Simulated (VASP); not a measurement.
Re2C:

```
Re C
1.0
     2.85577    0.00000    0.00000
    -1.42789    2.47317    0.00000
     0.00000    0.00000    9.86286
Re C
4 2
Cartesian
  0.0000 1.6488 8.7942
  1.4279 0.8244 3.8628
  1.4279 0.8244 1.0686
  0.0000 1.6488 6.0001
  1.4279 0.8244 7.3971
  0.0000 1.6488 2.4657
```

The cell is a database's computed one.

Base run:

| Item | Value |
| --- | --- |
| Program | VASP 6.6.1 |
| Functional | revPBE |
| Potentials or basis | VASP PAW PBE potentials, release 64 (Re, C) |
| Cutoff | 520 eV |
| k mesh | 11 × 11 × 3 |
| Occupations | fermi-dirac, width 0.05 eV |
| Spin | no spin polarisation |

Its results: pressure 6.3 GPa; largest force 0.139 eV/Å.

Question: The run is repeated on the same cell with these changes: functional from revPBE to RPBE; further incar settings from ALGO = Normal; EDIFF = 1e-06; NBANDS = 27 to ALGO = Fast; EDIFF = 1e-06. What comes out?

Answer: Pressure 7.5 GPa; largest force 0.146 eV/Å.

Caveats: the PAW data sets were made with another functional, which shifts forces and pressure a little.

Wall time of the runs with 6 atoms in the input: revPBE band structure, 4.7 min; RPBE band structure, 7 min. They ran on one MPI rank of Intel Xeon Platinum 8259CL (Skylake/Cascade Lake). Launch command: `mpirun -np 1 vasp_std > vasp.out`. Each time covers all that its run computed. The hosts were shared with other jobs, which can slow a run.
